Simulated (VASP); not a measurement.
MoRu:

```
Ru Mo
1.0
     2.77741    0.00000    0.00000
    -1.38871    2.40531    0.00000
     0.00000    0.00000    4.46371
Ru Mo
1 1
Direct
  0.33333 0.66667 0.50000
  0.66667 0.33333 0.00000
```

The cell comes from a database or a generator and needn't be the stable form of this composition.

| Quantity | Value |
| --- | --- |
| Program | VASP 6.6.1 |
| Task | single point |
| Functional | PBEsol |
| Potentials or basis | VASP PAW PBE potentials, release 64 (Ru_pv, Mo_sv) |
| Cutoff | 900 eV |
| k mesh | 23 × 23 × 13 |
| Occupations | gaussian, width 0.1 eV |
| Spin | no spin polarisation |

On this cell: pressure -11.2 GPa; largest force under 0.003 eV/Å; band gap on the k mesh none (metal or under the smearing width).

The same run follows on a disturbed copy (grid = ENCUT=900 k=23x23x13 ISMEAR=0 SIGMA=0.1 PREC=Accurate EDIFF=1e-08 LREAL=False ADDGRID=False LASPH=True; atoms moved at random, drawn with an rms of 0.1 Å):

```
CELL_PARAMETERS angstrom
2.77741 0.00000 0.00000
-1.38871 2.40531 0.00000
0.00000 0.00000 4.46371
ATOMIC_POSITIONS crystal
Ru 0.36121 0.67862 0.49716
Mo 0.68244 0.34742 0.99424
```

What does the disturbed cell give?

The energy (extrapolated to zero smearing) moves by +1.1 meV/atom; pressure -11.2 GPa; largest force 0.114 eV/Å; band gap on the k mesh none (metal or under the smearing width).

Forces in eV/Å, atoms in the order of the input:
```
Ru  -0.106  0.014 -0.040
Mo   0.106 -0.014  0.040
```

Stress tensor (GPa, compression positive):
```
-10.91  -0.41   0.07
 -0.41 -11.01  -0.01
  0.07  -0.01 -11.55
```

Caveats: the PAW data sets were made with another functional, which shifts forces and pressure a little.

Of two timed runs behind this (PBEsol single point; inputs of 2 atoms), the shorter needed 6.9 min of wall time and the longer 60 min, on one MPI rank of Intel Xeon Platinum 8259CL (Skylake/Cascade Lake). Launch command: `mpirun -np 1 vasp_std > vasp.out`. The hosts were shared with other jobs, which can slow a run.
